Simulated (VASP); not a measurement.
# CaZn (Pmma) in VASP: further runs

One crystal, CaZn, is run at these levels: PBEsol; tasks: single point.

All numbers are computed with VASP 6.6.1; they aren't measurements. Logs are shortened: lines on timing, memory, paths and dates and some standing lists are left out, and cuts for length are marked.

### Step 1. The cell of the first run

The structure is orthorhombic, space group Pmma (No. 51). The conventional cell has a = 5.073 Å, b = 3.540 Å, c = 5.281 Å, α = 90.00°, β = 90.00°, γ = 90.00°. Around Ca (site symmetry mm2) lie 8 Zn at 3.01 to 3.35 Å and 2 Ca at 3.02 Å. Zn (site symmetry mm2) is surrounded by 8 Ca at 3.01 to 3.35 Å and 2 Zn at 3.26 Å.

The cell comes from a database or a generator and needn't be the stable form of this composition.

### Step 2. Single point, PBEsol (Mg replaced by Ca, lengths x 1.080, strained and moved within the space group)

Contents of INCAR:

```
SYSTEM = CaZn
ALGO     = Normal         ! electronic algorithm
EDIFF    = 1E-6           ! SCF threshold, eV
ENCUT    = 520            ! plane-wave cutoff, eV
GGA      = PS             ! functional
ISIF     = 2              ! what is computed and relaxed
ISMEAR   = 0              ! smearing method
LASPH    = .True.         ! aspherical terms in the spheres
LCHARG   = .True.         ! write CHGCAR
LELF     = .True.         ! ELF
LREAL    = .False.        ! projectors in reciprocal space
LVHAR    = .True.       
LWAVE    = .False.        ! write WAVECAR
NBANDS   = 30             ! bands
NELM     = 100            ! most SCF steps
PREC     = Accurate       ! precision mode
SIGMA    = 0.1            ! smearing width, eV
```

Contents of KPOINTS:

```
k-points
0
Gamma
  4 6 4
  0 0 0
```

Contents of POSCAR:

```
CaZn
1.0
    5.0727618700      0.0000000000      0.0000000000
    0.0000000000      3.5398566086      0.0000000000
    0.0000000000      0.0000000000      5.2805515669
Ca Zn
2 2
Direct
    0.7500000000      0.5000000000      0.1560488121
    0.2500000000      0.5000000000      0.8439511879
    0.7500000000      0.0000000000      0.6946628981
    0.2500000000      0.0000000000      0.3053371019
```

Potentials or basis: VASP PAW PBE potentials, release 64 (Ca_sv, Zn).

On the command line:

```bash
> cat potpaw_PBE.64/Ca_sv/POTCAR potpaw_PBE.64/Zn/POTCAR > POTCAR
> mpirun -np 1 vasp_std > vasp.out
```

OUTCAR:

```text
SYSTEM = CaZn
   EDIFF = 1E-6
   ENCUT = 520
   GGA = PS
   ISIF = 2
   ISMEAR = 0
   LASPH = .True.
   LREAL = .False.
   NELM = 100
   PREC = Accurate

 ion  position               nearest neighbor table
   1  0.750  0.500  0.156-   3 3.01   3 3.01   2 3.02   2 3.02
   2  0.250  0.500  0.844-   4 3.01   4 3.01   1 3.02   1 3.02
   3  0.750  0.000  0.695-   1 3.01   1 3.01
   4  0.250  0.000  0.305-   2 3.01   2 3.01

  LATTYP: Found a simple orthorhombic cell.
 ALAT       =     3.5398566086
 B/A-ratio  =     1.4330416259
 C/A-ratio  =     1.4917416581

  Lattice vectors:

 A1 = (   0.0000000000,  -3.5398566086,   0.0000000000)
 A2 = (   5.0727618700,   0.0000000000,   0.0000000000)
 A3 = (   0.0000000000,   0.0000000000,   5.2805515669)

Analysis of symmetry for initial positions (statically):
=====================================================================
 Subroutine PRICEL returns:
 Original cell was already a primitive cell.

 Routine SETGRP: Setting up the symmetry group for a
 simple orthorhombic supercell.

 Subroutine GETGRP returns: Found  8 space group operations
 (whereof  4 operations were pure point group operations)
 out of a pool of  8 trial point group operations.

The static configuration has the point symmetry C_2h.
 The point group associated with its full space group is D_2h.

Analysis of symmetry for dynamics (positions and initial velocities):
=====================================================================
 Subroutine PRICEL returns:
 Original cell was already a primitive cell.

 Routine SETGRP: Setting up the symmetry group for a
 simple orthorhombic supercell.

 Subroutine GETGRP returns: Found  8 space group operations
 (whereof  4 operations were pure point group operations)
 out of a pool of  8 trial point group operations.

The dynamic configuration has the point symmetry C_2h.
 The point group associated with its full space group is D_2h.

 Subroutine INISYM returns: Found  8 space group operations
 (whereof  4 operations are pure point group operations),
 and found     1 'primitive' translations

----------------------------------------------------------------------------------------

                                     Primitive cell

  volume of cell :      94.8221

  direct lattice vectors                    reciprocal lattice vectors
     5.072761870  0.000000000  0.000000000     0.197131272  0.000000000  0.000000000
     0.000000000  3.539856609  0.000000000     0.000000000  0.282497319  0.000000000
     0.000000000  0.000000000  5.280551567     0.000000000  0.000000000  0.189374157

  length of vectors
     5.072761870  3.539856609  5.280551567     0.197131272  0.282497319  0.189374157

  position of ions in fractional coordinates (direct lattice)
     0.750000000  0.500000000  0.156048812
     0.250000000  0.500000000  0.843951188
     0.750000000  0.000000000  0.694662898
     0.250000000  0.000000000  0.305337102

  ion indices of the primitive-cell ions
   primitive index   ion index
                 1           1
                 2           2
                 3           3
                 4           4

----------------------------------------------------------------------------------------

 KPOINTS: k-points

Automatic generation of k-mesh.
 Grid dimensions read from file:
 generate k-points for:    4    6    4

 Generating k-lattice:

  Cartesian coordinates                     Fractional coordinates (reciprocal lattice)
     0.049282818  0.000000000  0.000000000     0.250000000  0.000000000  0.000000000
     0.000000000  0.047082886  0.000000000     0.000000000  0.166666667  0.000000000
     0.000000000  0.000000000  0.047343539     0.000000000  0.000000000  0.250000000

  Length of vectors
     0.049282818  0.047082886  0.047343539

  Shift w.r.t. Gamma in fractional coordinates (k-lattice)
     0.000000000  0.000000000  0.000000000

 Subroutine IBZKPT returns following result:
 ===========================================

 Found     36 irreducible k-points:

 Following reciprocal coordinates:
            Coordinates               Weight
  0.000000  0.000000  0.000000      1.000000
  0.250000  0.000000  0.000000      2.000000
  0.500000  0.000000  0.000000      1.000000
  0.000000  0.166667  0.000000      2.000000
  0.250000  0.166667  0.000000      4.000000
  0.500000  0.166667  0.000000      2.000000
[... 16 lines left out ...]
  0.250000  0.500000  0.250000      4.000000
  0.500000  0.500000  0.250000      2.000000
 [... further k-points ...]
   k-points           NKPTS =     36   k-points in BZ     NKDIM =     36   number of bands    NBANDS=     30
   number of dos      NEDOS =    301   number of ions     NIONS =      4
   total plane-waves  NPLWV =  44800
   dimension x,y,z NGX =    40 NGY =   28 NGZ =   40
   dimension x,y,z NGXF=    80 NGYF=   56 NGZF=   80
   ions per type =               2   2
   NGX,Y,Z   is equivalent  to a cutoff of  13.11, 13.15, 12.59 a.u.
   NGXF,Y,Z  is equivalent  to a cutoff of  26.22, 26.30, 25.19 a.u.
 SYSTEM =  CaZn
   PREC   = accura    normal or accurate (medium, high low for compatibility)
   ISTART =      0    job   : 0-new  1-cont  2-samecut
   ICHARG =      2    charge: 1-file 2-atom 10-const
   ISPIN  =      1    spin polarized calculation?
   LNONCOLLINEAR =      F non collinear calculations
   LSORBIT =      F    spin-orbit coupling
   LASPH  =      T    aspherical Exc in radial PAW
   ENCUT  =  520.0 eV  38.22 Ry    6.18 a.u.   9.43  6.58  9.82*2*pi/ulx,y,z
   NELM   =    100;   NELMIN=  2; NELMDL= -5     # of ELM steps
   EDIFF  = 0.1E-05   stopping-criterion for ELM
   LREAL  =      F    real-space projection
   EDIFFG = 0.1E-04   stopping-criterion for IOM
   NSW    =      0    number of steps for IOM
   IBRION =     -1    ionic relax: 0-MD 1-quasi-New 2-CG
   NFREE  =      0    steps in history (QN), initial steepest desc. (CG)
   ISIF   =      2    stress and relaxation
   ISYM   =      2    0-nonsym 1-usesym 2-fastsym
   POTIM  = 0.5000    time-step for ionic-motion
   TEBEG  =    0.0;   TEEND  =   0.0 temperature during run
   PSTRESS=    0.0 pullay stress
   NELECT =      44.0000    total number of electrons
   NUPDOWN=      -1.0000    fix difference up-down
   EMIN   =  10.00;   EMAX   =-10.00  energy-range for DOS
   EFERMI =   0.00;   METHOD = LEGACY
   ISMEAR =     0;   SIGMA  =   0.10  broadening in eV -4-tet -1-fermi 0-gaus
   EFERMI_NEDOS =   21; number of points for ismear=-14 and -15
   IALGO  =     38    algorithm
   IMIX   =      4    mixing-type and parameters
     AMIX     =   0.40;   BMIX     =  1.00
     AMIX_MAG =   1.60;   BMIX_MAG =  1.00
  volume/ion in A,a.u.               =      23.71       159.97
  Fermi-wavevector in a.u.,A,eV,Ry     =   1.267426  2.395088 21.855969  1.606368
  Thomas-Fermi vector in A             =   2.400574
   LORBIT       =      0    0 simple, 1 ext, 2 COOP (PROOUT), +10 PAW based schemes
   GGA     = PS    functional components
   LHFCALC =     F    Hartree Fock is set to
   AEXX    =    0.0000 exact exchange contribution
   IVDW    =     0    specifies the selected vdW correction
   LEPSILON=     F    determine dielectric tensor
   LRPA    =     F    only Hartree local field effects (RPA)
 non-spin polarized calculation
 Gauss-broadening in eV      SIGMA  =   0.10
  energy-cutoff  :      520.00
  volume of cell :       94.82
 maximum number of plane-waves:      2576
 NGX is ok and might be reduce to    40
   NGX = 19   NGY = 13   NGZ = 19

 number of electron      44.0000017 magnetization

 Free energy of the ion-electron system (eV)
  ---------------------------------------------------
  ext. energy  EPLUGINS =         0.00000000
  ---------------------------------------------------
  free energy    TOTEN  =        -7.57002211 eV

  energy without entropy =       -7.55491825  energy(sigma->0) =       -7.56247018

 E-fermi :   2.4842     XC(G=0):  -9.7107

 val. band max:        2.4527434584   @ k =   0.0000   0.0000   0.2500
 cond. band min:       2.4912308607   @ k =   0.2500   0.0000   0.2500
 fundamental gap:      0.0384874023
 Fermi energy:         2.4842001170

 k-point     1 :       0.0000    0.0000    0.0000
  band No.  band energies     occupation
      1     -38.3766      2.00000
      2     -38.2688      2.00000
      3     -19.8069      2.00000
      4     -19.5493      2.00000
      5     -19.3717      2.00000
      6     -19.3419      2.00000
[... 22 lines left out ...]
     29       6.4706      0.00000
     30       6.8647      0.00000

 k-point     2 :       0.2500    0.0000    0.0000
  band No.  band energies     occupation
      1     -38.3609      2.00000
      2     -38.2847      2.00000
      3     -19.7847      2.00000
      4     -19.6041      2.00000
      5     -19.3419      2.00000
      6     -19.3281      2.00000
[... 22 lines left out ...]
     29       6.4229      0.00000
     30       7.0663      0.00000

 k-point     3 :       0.5000    0.0000    0.0000
  band No.  band energies     occupation
      1     -38.3228      2.00000
      2     -38.3228      2.00000
      3     -19.7094      2.00000
      4     -19.7094      2.00000
      5     -19.2945      2.00000
      6     -19.2945      2.00000
[... 22 lines left out ...]
     29       7.2085      0.00000
     30       7.2413      0.00000

 k-point     4 :       0.0000    0.1667    0.0000
  band No.  band energies     occupation
      1     -38.3719      2.00000
      2     -38.2646      2.00000
      3     -19.7991      2.00000
      4     -19.5426      2.00000
      5     -19.4013      2.00000
      6     -19.3659      2.00000
[... 616 lines left out ...]
     29       6.2076      0.00000
     30       7.5579      0.00000

 k-point    23 :       0.2500    0.5000    0.2500
  band No.  band energies     occupation
      1     -38.3421      2.00000
      2     -38.2678      2.00000
      3     -19.7535      2.00000
      4     -19.5766      2.00000
      5     -19.5536      2.00000
      6     -19.4643      2.00000
[... 22 lines left out ...]
     29       6.1083      0.00000
     30       7.1507      0.00000

 k-point    24 :       0.5000    0.5000    0.2500
  band No.  band energies     occupation
      1     -38.3050      2.00000
      2     -38.3050      2.00000
      3     -19.6832      2.00000
      4     -19.6832      2.00000
      5     -19.5085      2.00000
      6     -19.5085      2.00000
[... 22 lines left out ...]
     29       6.5934      0.00000
     30       6.5934      0.00000

 [... further k-points ...]

------------------------ aborting loop because EDIFF is reached ----------------------------------------

  FORCE on cell =-STRESS in cart. coord.  units (eV):
  Direction    XX          YY          ZZ          XY          YZ          ZX
  --------------------------------------------------------------------------------------
  -------------------------------------------------------------------------------------
  Total        1.1311481     -0.5697320     -0.0839052      0.0000000      0.0000000     -0.0000000
  in kB       19.1126366     -9.6265747     -1.4177186      0.0000000      0.0000000     -0.0000000
  external PRESSURE =       2.6894478 kB  Pullay stress =       0.0000000 kB

 VOLUME and BASIS-vectors are now :
 -----------------------------------------------------------------------------
  energy-cutoff  :      520.00
  volume of cell :       94.82
      direct lattice vectors                 reciprocal lattice vectors
     5.072761870  0.000000000  0.000000000     0.197131272  0.000000000  0.000000000
     0.000000000  3.539856609  0.000000000     0.000000000  0.282497319  0.000000000
     0.000000000  0.000000000  5.280551567     0.000000000  0.000000000  0.189374157

 POSITION                                       TOTAL-FORCE (eV/Angst)
 -----------------------------------------------------------------------------------
      3.80457      1.76993      0.82402         0.000000     -0.000000      1.696837
      1.26819      1.76993      4.45653        -0.000000      0.000000     -1.696837
      3.80457      0.00000      3.66820        -0.000000     -0.000000     -0.481907
      1.26819      0.00000      1.61235        -0.000000     -0.000000      0.481907
 -----------------------------------------------------------------------------------
    total drift:                               -0.000000     -0.000000     -0.000000

  FREE ENERGIE OF THE ION-ELECTRON SYSTEM (eV)
  ---------------------------------------------------
  free  energy   TOTEN  =        -7.5700221086 eV

  energy  without entropy=       -7.5549182473  energy(sigma->0) =       -7.56247018
```

Run time: 63 s. Hardware: 1 thread of Intel Xeon 6975P-C (Granite Rapids), shared host; peak memory 0.25 GiB.

What came out:

```
Free energy            : -7.5700 eV
Pressure               : 0.3 GPa
Largest force          : 1.697 eV/Å
Band gap on the k mesh : none (metal or under the smearing width)
```

Forces on the atoms (eV/Å):
```
Ca   0.000  0.000  1.697
Ca   0.000  0.000 -1.697
Zn   0.000  0.000 -0.482
Zn   0.000  0.000  0.482
```

Stress tensor (GPa, compression positive):
```
 1.91  0.00  0.00
 0.00 -0.96  0.00
 0.00  0.00 -0.14
```

Caveat: the PAW data sets were made with another functional, which shifts forces and pressure a little.

### Step 3. Single point, PBEsol (Mg replaced by Ca, lengths x 1.080, strained and moved within the space group)

Contents of INCAR:

```
SYSTEM = CaZn
ALGO     = Normal         ! electronic algorithm
EDIFF    = 1E-6           ! SCF threshold, eV
ENCUT    = 520            ! plane-wave cutoff, eV
GGA      = PS             ! functional
ISIF     = 2              ! what is computed and relaxed
ISMEAR   = 0              ! smearing method
LASPH    = .TRUE.         ! aspherical terms in the spheres
LCHARG   = .FALSE.        ! write CHGCAR
LREAL    = .FALSE.        ! projectors in reciprocal space
LWAVE    = .FALSE.        ! write WAVECAR
NBANDS   = 30             ! bands
NELM     = 100            ! most SCF steps
PREC     = Accurate       ! precision mode
SIGMA    = 0.1            ! smearing width, eV
```

Contents of KPOINTS:

```
k-points
0
G
  8 12 8
  0 0 0
```

POSCAR is that of step 2.

Potentials or basis: VASP PAW PBE potentials, release 64 (Ca_sv, Zn).

On the command line:

```bash
> cat potpaw_PBE.64/Ca_sv/POTCAR potpaw_PBE.64/Zn/POTCAR > POTCAR
> mpirun -np 1 vasp_std > vasp.out
```

It took 4 min on 1 thread of Intel Xeon 6975P-C (Granite Rapids), shared host; peak memory 0.52 GiB.

Results (log left out):

```yaml
Free_energy: -7.5881 eV
Pressure: 0.3 GPa
Largest_force: 1.700 eV/Å
Band_gap_on_the_k_mesh: none (metal or under the smearing width)
```

Forces on the atoms (eV/Å):
```
Ca   0.000  0.000  1.700
Ca   0.000  0.000 -1.700
Zn   0.000  0.000 -0.459
Zn   0.000  0.000  0.459
```

Stress tensor (GPa, compression positive):
```
 2.36  0.00  0.00
 0.00 -1.51  0.00
 0.00  0.00  0.01
```

Levels at points of the mesh, in eV from the Fermi level:
```tsv
k point	band 20	band 21	band 22	band 23	band 24	band 25
(0.00, 0.00, 0.00)	-3.14	-0.59	-0.11	1.32	1.53	1.77
(0.50, 0.00, 0.00)	-5.00	-0.06	-0.06	0.72	0.72	2.16
(0.00, 0.50, 0.00)	-2.50	-0.81	-0.68	-0.41	-0.37	2.35
(0.50, 0.50, 0.00)	-3.17	-1.03	-1.03	0.18	0.18	1.97
(0.00, 0.00, 0.50)	-4.82	-0.16	0.00	0.54	1.26	2.24
(0.50, 0.00, 0.50)	-4.20	-2.50	-2.50	1.85	1.85	2.50
(0.00, 0.50, 0.50)	-2.67	-1.27	-0.86	0.16	1.28	2.39
(0.50, 0.50, 0.50)	-3.10	-0.28	-0.28	-0.26	-0.26	1.54
```

Caveat: the PAW data sets were made with another functional, which shifts forces and pressure a little.
